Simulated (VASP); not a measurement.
# CdSe: convergence, self-consistent run

CdSe, Imm2 (no. 44), 2 atoms in the cell. R2SCAN; PAW potentials Cd, Se (PBE set). VASP 6.6.1. The cell is changed on purpose: last atom moved by 0.04 Å along z, cell strained by +1.0% along z.

Wanted: energy within 2 meV/atom; forces within 0.01 eV/Å; stress within 0.2 GPa; levels at the zone centre within 0.01 eV.

What the run is for: all; Accuracy asked: standard.

Caution: the series after EDIFF ran at its loose choice, so their scatter is partly unfinished convergence.

Levels at the zone centre: counted from the valence top at that point.

POSCAR:
```
CdSe
1.0
    0.0000000000      3.0702711986      3.1009739106
    3.0702711986      0.0000000000      3.1009739106
    3.0702711986      3.0702711986      0.0000000000
Cd Se
1 1
Direct
    0.0000000000      0.0000000000      0.0000000000
    0.2565140800      0.2565140800      0.2434859200
```

The series start from Plane-wave cutoff (eV): 360; k-point mesh: 6 × 6 × 6; Precision mode (PREC): Accurate; Electronic threshold (eV): 1e-6; Bands in all (NBANDS): 19; Aspherical gradient terms in the spheres (LASPH): yes; Electronic algorithm: ALGO=Normal; Delay and inner steps: defaults; Placing of the Fermi level (EFERMI): EFERMI=MIDGAP. Each series keeps the choices made before it, and each single choice may use up half of a tolerance.

## Plane-wave cutoff (eV)

| Plane-wave cutoff (eV) | Energy less reference (meV/atom) | Forces, largest deviation (eV/Å) | Stress, largest deviation (GPa) | Levels at the zone centre, largest deviation (eV) | SCF iterations | Time (s) |
|---|---|---|---|---|---|---|
| 220 | 123.3 | 0.000 | 19.99 | 0.017 | 23 | 45 |
| 280 | 6.5 | 0.001 | 0.52 | 0.007 | 19 | 39 |
| 320 | 3.7 | 0.000 | 0.12 | 0.007 | 17 | 59 |
| 360 | 3.5 | 0.001 | 0.43 | 0.004 | 19 | 74 |
| 410 | 2.1 | 0.001 | 0.33 | 0.001 | 17 | 90 |
| 480 | 1.1 | 0.001 | 0.02 | 0.000 | 17 | 65 |
| 580 | 0.8 | 0.000 | 0.03 | 0.000 | 17 | 104 |
| 720 (reference) | 0.0 | 0.000 | 0.00 | 0.000 | 17 | 151 |

Chosen: 580, the loosest value from which every tighter one stays within half of the tolerance.

## k-point mesh

| k-point mesh | Energy less reference (meV/atom) | Forces, largest deviation (eV/Å) | Stress, largest deviation (GPa) | Levels at the zone centre, largest deviation (eV) | SCF iterations |
|---|---|---|---|---|---|
| 2 × 2 × 2 | 516.3 | 0.002 | 3.40 | 0.175 | 15 |
| 3 × 3 × 3 | 88.6 | 0.001 | 0.71 | 0.045 | 17 |
| 4 × 4 × 4 | 19.5 | 0.000 | 0.17 | 0.013 | 17 |
| 5 × 5 × 5 | 5.2 | 0.000 | 0.04 | 0.004 | 17 |
| 6 × 6 × 6 | 1.6 | 0.000 | 0.01 | 0.002 | 17 |
| 8 × 8 × 8 | 0.2 | 0.000 | 0.00 | 0.000 | 17 |
| 10 × 10 × 10 | 0.0 | 0.000 | 0.00 | 0.000 | 17 |
| 12 × 12 × 12 (reference) | 0.0 | 0.000 | 0.00 | 0.000 | 17 |

Chosen: 8 × 8 × 8.

## Precision mode (PREC)

| Precision mode (PREC) | Energy less reference (meV/atom) | Forces, largest deviation (eV/Å) | Stress, largest deviation (GPa) | Levels at the zone centre, largest deviation (eV) | SCF iterations | Time (s) |
|---|---|---|---|---|---|---|
| SingleN | 0.1 | 0.001 | 0.05 | 0.001 | 17 | 92 |
| Normal | 0.0 | 0.000 | 0.00 | 0.000 | 17 | 90 |
| Accurate (reference) | 0.0 | 0.000 | 0.00 | 0.000 | 17 | 151 |

Chosen: SingleN.

## Electronic threshold (eV)

| Electronic threshold (eV) | Energy less reference (meV/atom) | Forces, largest deviation (eV/Å) | Stress, largest deviation (GPa) | Levels at the zone centre, largest deviation (eV) | SCF iterations | Time (s) |
|---|---|---|---|---|---|---|
| 0.001 | 0.1 | 0.000 | 0.03 | 0.003 | 13 | 70 |
| 0.0001 | 0.1 | 0.000 | 0.03 | 0.003 | 13 | 69 |
| 1e-5 | 0.0 | 0.000 | 0.00 | 0.000 | 17 | 87 |
| 1e-6 | 0.0 | 0.000 | 0.00 | 0.000 | 17 | 92 |
| 1e-7 (reference) | 0.0 | 0.000 | 0.00 | 0.000 | 19 | 100 |

Chosen: 0.001.

## Bands in all (NBANDS)

| Bands in all (NBANDS) | Energy less reference (meV/atom) | Forces, largest deviation (eV/Å) | Stress, largest deviation (GPa) | Levels at the zone centre, largest deviation (eV) | SCF iterations | Time (s) |
|---|---|---|---|---|---|---|
| 10 | 0.1 | 0.000 | 0.09 | 0.003 | 12 | 36 |
| 11 | 0.3 | 0.000 | 0.14 | 0.005 | 12 | 39 |
| 13 | 0.1 | 0.000 | 0.06 | 0.001 | 13 | 49 |
| 15 | 0.1 | 0.000 | 0.06 | 0.001 | 13 | 56 |
| 19 | 0.0 | 0.000 | 0.03 | 0.001 | 13 | 70 |
| 29 (reference) | 0.0 | 0.000 | 0.00 | 0.000 | 13 | 102 |

Chosen: 13.

All of these runs have EDIFF = 0.001, as chosen above, so part of the differences may be unfinished self-consistency.

## Aspherical gradient terms in the spheres (LASPH)

| Aspherical gradient terms in the spheres (LASPH) | Energy less reference (meV/atom) | Forces, largest deviation (eV/Å) | Stress, largest deviation (GPa) | Levels at the zone centre, largest deviation (eV) | SCF iterations | Time (s) |
|---|---|---|---|---|---|---|
| no | 0.9 | 0.000 | 0.02 | 0.002 | 13 | 46 |
| yes (reference) | 0.0 | 0.000 | 0.00 | 0.000 | 13 | 49 |

Chosen: no.

## Electronic algorithm

| Electronic algorithm | Energy less reference (meV/atom) | Forces, largest deviation (eV/Å) | Stress, largest deviation (GPa) | Levels at the zone centre, largest deviation (eV) | SCF iterations | Time (s) |
|---|---|---|---|---|---|---|
| ALGO=Normal | 0.0 | 0.000 | 0.00 | 0.000 | 13 | 46 |
| ALGO=Fast | 0.0 | 0.000 | 0.07 | 0.002 | 13 | 58 |
| ALGO=VeryFast | 2.6 | 0.000 | 0.32 | 0.008 | 19 | 86 |
| ALGO=All ISEARCH=1 | -0.1 | 0.001 | 0.11 | 0.002 | 11 | 47 |
| ALGO=All ISEARCH=0 | -0.1 | 0.001 | 0.11 | 0.002 | 11 | 44 |
| ALGO=Damped TIME=0.4 | -0.1 | 0.001 | 0.49 | 0.004 | 14 | 52 |
| ALGO=Damped TIME=0.1 | 0.3 | 0.004 | 0.75 | 0.001 | 22 | 74 |

Chosen: ALGO=Normal; no other choice that stays within half of the tolerance saves 30 % of the time.

All of these runs have EDIFF = 0.001, as chosen above, so part of the differences may be unfinished self-consistency.

## Delay and inner steps

| Delay and inner steps | Energy less reference (meV/atom) | Forces, largest deviation (eV/Å) | Stress, largest deviation (GPa) | Levels at the zone centre, largest deviation (eV) | SCF iterations |
|---|---|---|---|---|---|
| defaults | 0.0 | 0.000 | 0.00 | 0.000 | 13 |
| NELMDL=-2 | 0.4 | 0.001 | 0.00 | 0.006 | 8 |
| NELMDL=-8 | 0.0 | 0.000 | 0.00 | 0.000 | 16 |
| NELMDL=-12 | 0.0 | 0.000 | 0.00 | 0.000 | 20 |
| NRMM=2 | 0.0 | 0.000 | 0.00 | 0.000 | 13 |
| NRMM=6 | 0.0 | 0.000 | 0.00 | 0.000 | 13 |
| WEIMIN=0.001 | 0.0 | 0.000 | 0.00 | 0.000 | 13 |

Chosen: defaults.

## Placing of the Fermi level (EFERMI)

| Placing of the Fermi level (EFERMI) | Energy less reference (meV/atom) | Forces, largest deviation (eV/Å) | Stress, largest deviation (GPa) | Levels at the zone centre, largest deviation (eV) | SCF iterations |
|---|---|---|---|---|---|
| EFERMI=MIDGAP | 0.0 | 0.000 | 0.00 | 0.000 | 13 |
| EFERMI=LEGACY | 0.0 | 0.000 | 0.00 | 0.000 | 13 |

Chosen: EFERMI=MIDGAP.

## All choices together

| Input | Energy less reference (meV/atom) | Forces, largest deviation (eV/Å) | Stress, largest deviation (GPa) | Levels at the zone centre, largest deviation (eV) |
|---|---|---|---|---|
| the program's defaults (naive) | 27.9 | 0.000 | 0.27 | 0.020 |
| chosen settings | 1.3 | 0.001 | 0.05 | 0.001 |
| reference settings throughout | 0.0 | 0.000 | 0.00 | 0.000 |

The tolerance is met.

Values of the reference run: Forces: 0, 0, 0.1793, 0, 0, -0.1793 eV/Å; Stress: -0.354, -0.6236, 0, -0.6236, -0.354, 0, 0, 0, -0.5666 GPa; Levels at the zone centre: -0.0441, 0, 0.9706 eV from the valence top at Gamma.

The joint check then changed Aspherical gradient terms in the spheres (LASPH) from no to yes, and the input below holds these values.

## The input

INCAR:
```
SYSTEM = CdSe
METAGGA = R2SCAN
ISMEAR = 0
SIGMA = 0.03
LWAVE = .False.
LCHARG = .False.
ISIF = 2
PREC = SingleN
LASPH = .True.
LREAL = .False.
ALGO = Normal
EDIFF = 0.001
NELM = 120
GGA_COMPAT = .False.
ENCUT = 580
EFERMI = MIDGAP
LMIXTAU = .True.
KPAR = 2
NBANDS = 13
```

KPOINTS:
```
Automatic mesh
0
Gamma
  8 8 8
  0 0 0
```

Commands:
```
cat potpaw_PBE.64/Cd/POTCAR potpaw_PBE.64/Se/POTCAR > POTCAR
mpirun -np 2 vasp_std > vasp.out
```

The chosen input took VASP 6.6.1 49 s on 2 cores (Intel Xeon Platinum 8488C (Sapphire Rapids)), a shared host.

## An input that fails: cutoff far too low

It runs to its end, but against the unchanged starting input it is off by 36970.2 meV/atom in the energy, 0.221 eV/Å in the forces, 734.77 GPa in the stress, 0.877 eV in the levels at the zone centre.

Changes against the starting input:
```
- NELM = 120
- ENCUT = 360
+ NELM = 93
+ ENCUT = 100
```
